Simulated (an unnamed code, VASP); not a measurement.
# TiSeS: VASP beside the unnamed code

One calculation is typed for both programs; each brings its own data sets. How far apart do they land? Of the first pair: The structure shown is the start of the unnamed-code relaxation below; VASP solves that cell, so the two are compared at the walk's first step.

Program: the unnamed code. Level of theory: plane waves, with VASP 6.6.1 beside it; PBE. Results are calculated unless marked as measured.

### Step 1. Starting point

The cell holds 3 atoms: 1 Se, 1 Ti and 1 S. Cell: a = 3.536 Å, b = 3.536 Å, c = 29.703 Å, α = 90.0°, β = 90.0°, γ = 120.0°. As first built, before any earlier steps moved the atoms or strained the cell (in the runner's words): the S of the upper face replaced by Se in a single layer of TiS2. Vacuum lies along c. The height across the vacuum is the one that the program set for its solve, not the one typed.

### Step 2. The unnamed code: relaxation, PBE

The unnamed code runs on its default PAW (the set named soft_2) files.

The two programs are compared at the cell with which this relaxation starts, whose forces are those of its first step.

input.yaml

```yaml
crystal:
  lattice:
    - [3.53649189, 0.0, 0.0]
    - [-1.76824595, 3.06269182, 0.0]
    - [0.0, 0.0, 18.8475]
  atoms:
    - { symbol: Se, position: [0.66666667, 0.33333333, 0.57829673] }
    - { symbol: Ti, position: [0.0, 0.0, 0.5] }
    - { symbol: S, position: [0.33333333, 0.66666667, 0.42170327] }
  periodic: [true, true, false]
kpoints:
  mp_grid: { grid: [9, 9, 1] }
scf:
  occupations: { method: fermi_dirac, width: 0.05 }
hamiltonian:
  xc: pbe
  pseudopotentials: { kind: paw }
output:
  forces: true
  stress: true
relax:
  f_tol: 0.02
  max_steps: 50
  cell: {}
```

On the command line:

```sh
> dft run input.yaml --threads 4 --pin off --max-ram 8192MiB --backend cpu --events-out ev --progress --plain --runs-dir out
```

Numbers of over 12 decimals in the logs are rounded to 6 here.

The program printed:

```text
Warning: crystal.periodic: the lattice vector that does not repeat stood 0.000° off the slab's normal, 18.848 Å along it as the deck builds it. The run solves the slab on a vector along the normal, 29.703 Å long, with every atom where it was (on the deck's vector they left 15.90 Å outside them, and the widest stretch free of ions among them is 1.48 Å). A fractional position that the run reports is one of the run's ce [...]
crystal.periodic: the lattice vector that does not repeat stood 0.000° off the slab's normal, 18.848 Å along it as the deck builds it. The run solves the slab on a vector along the normal, 29.703 Å long, with every atom where it was (on the deck's vector they left 15.90 Å outside them, and the widest stretch free of ions among them is 1.48 Å). A fractional position that the run reports is one of the run's cell, which [...]
Engine: dft, x86_64-unknown-linux-gnu
Pseudopotentials: kind: paw
Pseudopotential: Se, paw, valence charge 16, recommended cutoff 420 eV (normal), Se.paw
Pseudopotential: Ti, paw, valence charge 12, recommended cutoff 420 eV (normal), Ti.paw
Pseudopotential: S, paw, valence charge 6, recommended cutoff 420 eV (normal), S.paw
Functional definition: PBE
  parameter kappa = 0.804
  parameter beta = 0.066725
  exchange = pbe_x(kappa = kappa, mu = beta*pi^2/3)
  correlation = pbe_c(beta = beta)
Crystal: 3 atoms, lattice volume = 321.716 Å³
Basis set: ecut = 420 eV, 6249 PW (Γ), exchange–correlation on 48×48×400 points (8 copies of the dense FFT grid, shifted against one another)
Bands: 21, of which v1, the nominal top of the filled ones, is band 17 counted from 1 (16 counted from 0)
Symmetry: 6 space group operations
Space group: P3m1 (ITA 156), of the structure as read, at distance tolerance 6.9e-5 Å
k-points: 12 of 81 (time reversal used)
Non-local potential: Se, projectors of the file, l = 0: 2, l = 1: 2, l = 2: 3, l = 3: 1
Non-local potential: Ti, projectors of the file, l = 0: 3, l = 1: 2, l = 2: 3, l = 3: 1
Non-local potential: S, projectors of the file, l = 0: 2, l = 1: 2, l = 2: 2
PAW form: soft (Blöchl's): semilocal exchange-correlation on the pseudo side does not see the compensation charge
PAW one-centre angular grid: Se, 590 points (default); XC on 64 Gauss nodes
PAW one-centre angular grid: Ti, 590 points (default); XC on 64 Gauss nodes
PAW one-centre angular grid: S, 110 points (default); XC on 64 Gauss nodes
Initial density: superposition of atomic densities (neutral atoms: chi_scale 0, normalization atom), corrected by the library's trained network
Initial wavefunctions: pseudopotential atomic-orbital guess
Functional: x = pbe(κ = 0.804, μ = 0.219515), c = pbe(β = 0.066725)
SCF iter   1: F=—  HF=-8874.318931 eV  |F-HF|=—  |Δ(HF+E_count)|=         —  Δρ=1.36e-3  dr2=5.01e-2  ethr=1.77e-3  ⟨swp⟩=10.8  Hψ=1643  notcnv=0
[...]
Crystal: 3 atoms, lattice volume = 310.430 Å³
Basis set: ecut = 420 eV, 6045 PW (Γ), exchange–correlation on 48×48×400 points (8 copies of the dense FFT grid, shifted against one another)
iter 1 solved again at ethr=2.49e-5 eV; its pass at ethr=3.10e-3 eV (dr2=8.45e-3 eV) is discarded
SCF iter   1: F=—  HF=-8874.470362 eV  |F-HF|=—  |Δ(HF+E_count)|=         —  Δρ=1.00e-3  dr2=8.14e-3  ethr=2.49e-5  ⟨swp⟩=2.2  Hψ=1777  notcnv=0
preconditioner: auto → LDOS  [insulator: Δε(μ)=0.365 eV  Ē_g=6.815 eV  σ=0.050 eV  W_gap=0.70  n_scr=16 (ndim 8)  ℏωp=8.4 eV  f_vac=0.773  D(μ)=0.73/eV (n_scr^D=6)  ε∞_Penn≈2.5  β→1.0]
SCF iter   2: F=—  HF=-8874.473171 eV  |F-HF|=—  |Δ(HF+E_count)|=   2.81e-3  Δρ=1.88e-3  dr2=3.74e-2  ethr=2.39e-5  ⟨swp⟩=2.6  Hψ=467  notcnv=0  recentre
SCF iter   3: F=—  HF=-8874.469578 eV  |F-HF|=—  |Δ(HF+E_count)|=   3.59e-3  Δρ=5.10e-4  dr2=2.78e-3  ethr=2.39e-5  ⟨swp⟩=2.9  Hψ=428  notcnv=0
SCF iter   4: F=—  HF=-8874.469322 eV  |F-HF|=—  |Δ(HF+E_count)|=   2.56e-4  Δρ=9.05e-5  dr2=1.74e-5  ethr=8.18e-6  ⟨swp⟩=2.3  Hψ=339  notcnv=0
SCF iter   5: F=—  HF=-8874.469318 eV  |F-HF|=—  |Δ(HF+E_count)|=   3.61e-6  Δρ=2.18e-5  dr2=2.64e-6  ethr=5.12e-8  ⟨swp⟩=3.2  Hψ=489  notcnv=0
SCF iter   6: F=-8874.469320 eV  HF=-8874.469319 eV  |F-HF|=4.07e-7  |Δ(HF+E_count)|=   1.17e-6  Δρ=6.91e-6  dr2=9.32e-8  ethr=8.82e-10  ⟨swp⟩=5.6  Hψ=1288  notcnv=0
SCF 3 converged in 6 iterations: F = -8874.469320 eV  dr2 = 9.32e-8
relax step   3: F+E_penalty+E_count = -8874.46931976 eV  Δ(F+E_penalty+E_count) = -2.950e-3 eV  max|allowed force component| = 7.578e-2 eV/Å  Δτ_max = 0.0101 Å  P = +0.106 N/m  Ω = 310.430 Å³  energy of the carried Pulay correction = +1.392e-4 eV  fix = [c, alpha, beta]  reactions: c +0.000 N/m  (6 SCF iters, dr2 threshold 3.00e-7 eV, accepted)
[...]
relax step   4: F+E_penalty+E_count = -8874.46960339 eV  Δ(F+E_penalty+E_count) = -2.836e-4 eV  max|allowed force component| = 2.343e-2 eV/Å  Δτ_max = 0.0072 Å  P = -0.015 N/m  Ω = 310.271 Å³  energy of the carried Pulay correction = +1.412e-4 eV  fix = [c, alpha, beta]  reactions: c -0.000 N/m  (6 SCF iters, dr2 threshold 3.00e-7 eV, accepted)
[...]
relax step   5: F+E_penalty+E_count = -8874.46963702 eV  Δ(F+E_penalty+E_count) = -3.362e-5 eV  max|allowed force component| = 5.824e-4 eV/Å  Δτ_max = 0.0021 Å  P = +0.005 N/m  Ω = 310.370 Å³  energy of the carried Pulay correction = +1.400e-4 eV  fix = [c, alpha, beta]  reactions: c +0.000 N/m  (5 SCF iters, dr2 threshold 3.43e-8 eV, accepted)
[...]
relax step   6: F+E_penalty+E_count = -8874.46947913 eV  Δ(F+E_penalty+E_count) = +1.579e-4 eV  max|allowed force component| = 5.758e-4 eV/Å  Δτ_max = 0.0000 Å  P = +0.007 N/m  Ω = 310.370 Å³  fix = [c, alpha, beta]  reactions: c +0.000 N/m  stress off target by 6.74e-3 N/m on what of the cell is left free  SCF on the basis re-selected at this cell (its energy is not comparable with the rows above)  (7 SCF iters)
basis re-selected at this cell: Δ(F+E_penalty+E_count) = +1.579e-4 eV, ΔP = +0.002 N/m vs the last step (what re-selecting the basis moved, of the pressure what is left beyond the Pulay correction that the steps carried, after the strain that the cell walked since its last selection, with what the two solves' SCF thresholds leave and, on support functions, any second-order correction that the steps lacked; it is no m [...]
SCF converged after 7 iterations
Free energy (F): -8874.469479 eV
Harris-Foulkes:  -8874.469479 eV  (|F-HF|=3.27e-11)
Internal energy: -8874.463637 eV  (E = F + TS)
E sigma→0 (E₀):  -8874.466558 eV
Entropy (-TS):   -0.005843 eV (-1.948 meV/atom)
Fermi energy:    -5.455744 eV
--- Per-component energies (eV) ---
  E_band       = -1059.701338
  E_kinetic    = 496.634471
  E_local      = -63622.767569  (includes V_loc(G=0)·N_el)
  E_nonlocal   = -561.125210
  E_hartree    = 31445.269576
  E_xc         = -299.310357
  E_vxc        = -308.179652  (∫ρ·V_xc dr)
  E_paw        = -3557.928592  (= ΣΔE_a)
  E_vpaw       = 45.197918  (= ΣTr[D̂ρ^β])
  E_aug_tail   = -0.000482  (compensation charges beyond the density's cutoff)
  E_ewald      = 27224.764528
  E_smearing   = -0.005843  (= −TS)
  E_closure    = 0.000000  (closes the sum)
  Σ components = -8874.469479   (vs F -8874.469479, Δ=0.00e0)
--- Forces (eV/Å), atoms counted from 1 ---
  atom   1  Se     0.00000000     0.00000000     0.00037289
  atom   2  Ti    -0.00000000    -0.00000000    -0.00057555
  atom   3  S     -0.00000000    -0.00000000     0.00020329
  max |Σ_I F_I| component: 6.27e-7 eV/Å
--- 2D stress c σ (N/m, compression-positive) ---
        0.006737      -0.000000       0.000000
       -0.000000       0.006737       0.000000
        0.000000       0.000000       0.000000
  P = ½ c Tr σ = 0.0067 N/m
--- Relaxed structure (5 steps of the walk, 5 accepted, 1 SCFs on fresh bases) ---
  F+E_penalty+E_count = -8874.46947913 eV   max|allowed force component| = 5.758e-4 eV/Å   (the final SCF, on the basis selected at the relaxed cell)
  cell:  # Å, volume = 310.3698 Å³
    - [3.473568, 2.8353882124820482e-9, 0]
    - [-1.736784, 3.008198, 0]
    - [0, 0, 29.702790]
  atoms:
    - { symbol: Se, position: [0.666667, 0.333333, 0.368824] }
    - { symbol: Ti, position: [-1.585065486672836e-18, -1.5545721647881582e-19, 0.314035] }
    - { symbol: S, position: [0.333333, 0.666667, 0.268945] }
```

Run time: 4.2 s. Hardware: 4 threads of AMD EPYC 9R45 (Zen 5), shared host; peak memory 0.7 GiB.

### Step 3. VASP: single point, PBE, start cell, pair 1

The same cell, functional, mesh and smearing now go to VASP, with its own data sets.

Lines of VASP's logs that name or quote its potential files are left out.

INCAR

```
SYSTEM = TiSeS
PREC = Accurate
ENCUT = 400
EDIFF = 1E-06
NELM = 120
ISMEAR = -1
SIGMA = 0.05
LREAL = .FALSE.
ALGO = Normal
GGA = PE
NBANDS = 18
LASPH = .TRUE.
LORBIT = 11
LWAVE = .FALSE.
LCHARG = .FALSE.
ISIF = 2
LDIPOL = .TRUE.
IDIPOL = 3
DIPOL = 0.5 0.5 0.317
LVHAR = .TRUE.
GGA_COMPAT = .FALSE.
NELMDL = -8
```

POSCAR

```
TiSeS
1.0
    3.5364920000      0.0000000000      0.0000000000
   -1.7682460000      3.0626920000      0.0000000000
    0.0000000000      0.0000000000     29.7027900000
Se Ti S
1 1 1
Direct
    0.6666666122      0.3333332245      0.3669503101
    0.0000000000      0.0000000000      0.3172681758
    0.3333333878      0.6666667755      0.2675860416
```

KPOINTS

```
Automatic mesh
0
Gamma
9 9 1
0 0 0
```

The projector-augmented-wave data sets are Se, Ti_sv and S (PBE family, release 64).

On the command line:

```sh
> mpirun -np 1 vasp_std
```

The program printed:

```text
[banner, memory and clock lines left out]
running    1 mpi-ranks, on    1 nodes
 distrk:  each k-point on    1 cores,    1 groups
 distr:  one band on    1 cores,    1 groups

 POSCAR found type information on POSCAR SeTiS
 POSCAR found :  3 types and       3 ions
 LDA part: xc-table for (Slater+PW92), standard interpolation
 POSCAR, INCAR and KPOINTS ok, starting setup
 FFT: planning ... GRIDC
 FFT: planning ... GRID_SOFT
 FFT: planning ... GRID
 WAVECAR not read
 entering main loop
       N       E                     dE             d eps       ncg     rms          rms(c)
DAV:   1     0.155149605215E+03    0.15515E+03   -0.95366E+03   528   0.816E+02
DAV:   2     0.118599080231E+01   -0.15396E+03   -0.14937E+03   582   0.228E+02
DAV:   3    -0.217820592991E+02   -0.22968E+02   -0.22917E+02   762   0.802E+01
DAV:   4    -0.226604997450E+02   -0.87844E+00   -0.87693E+00   610   0.152E+01
DAV:   5    -0.227224464609E+02   -0.61947E-01   -0.61936E-01   690   0.308E+00
DAV:   6    -0.227229451160E+02   -0.49866E-03   -0.49861E-03   616   0.363E-01
DAV:   7    -0.227229609485E+02   -0.15833E-04   -0.15833E-04   688   0.558E-02
DAV:   8    -0.227229611004E+02   -0.15189E-06   -0.15165E-06   608   0.633E-03    0.130E+01
DAV:   9    -0.203867103797E+02    0.23363E+01   -0.33265E+01   550   0.454E+01    0.123E+01
DAV:  10    -0.195376578924E+02    0.84905E+00   -0.27315E+01   584   0.360E+01    0.602E+00
DAV:  11    -0.189947042685E+02    0.54295E+00   -0.42211E+00   490   0.166E+01    0.236E+00
DAV:  12    -0.189754952511E+02    0.19209E-01   -0.16231E-01   518   0.311E+00    0.149E+00
DAV:  13    -0.189471995520E+02    0.28296E-01   -0.13078E-01   578   0.250E+00    0.451E-01
DAV:  14    -0.189493521112E+02   -0.21526E-02   -0.11843E-02   486   0.871E-01    0.451E-01
[...]
DAV:  22    -0.189465153443E+02   -0.35542E-04   -0.28442E-06   486   0.966E-03    0.645E-03
DAV:  23    -0.189465371700E+02   -0.21826E-04   -0.47844E-07   376   0.349E-03    0.289E-03
DAV:  24    -0.189465685508E+02   -0.31381E-04   -0.35366E-06   450   0.101E-02    0.285E-03
DAV:  25    -0.189465766580E+02   -0.81072E-05   -0.11130E-06   400   0.794E-03    0.206E-03
DAV:  26    -0.189465832724E+02   -0.66144E-05   -0.32879E-07   352   0.344E-03    0.524E-04
DAV:  27    -0.189465865462E+02   -0.32738E-05   -0.88653E-08   362   0.121E-03    0.358E-04
DAV:  28    -0.189465893062E+02   -0.27600E-05   -0.88159E-08   360   0.882E-04    0.490E-04
DAV:  29    -0.189465901156E+02   -0.80946E-06   -0.10502E-08   282   0.399E-04
   1 F= -.18946590E+02 E0= -.18943426E+02  d E =-.632877E-02
```

(Continued in part 2 of 2.)

[Lines on the potential files, build, host, timing and source positions are cut from VASP's logs without a mark.]

[Logs are printed without paths, hosts, clocks, repeated set-up lines and the standing remarks that a program may print on its own settings, such as how far it seeks lower states.]

[Hosts, paths, dates, database ids (printed as entryN), source tags and the programs' standing remarks are cut or masked in the printed files.]

[VASP runs that did not converge can be left out without a line of their own.]
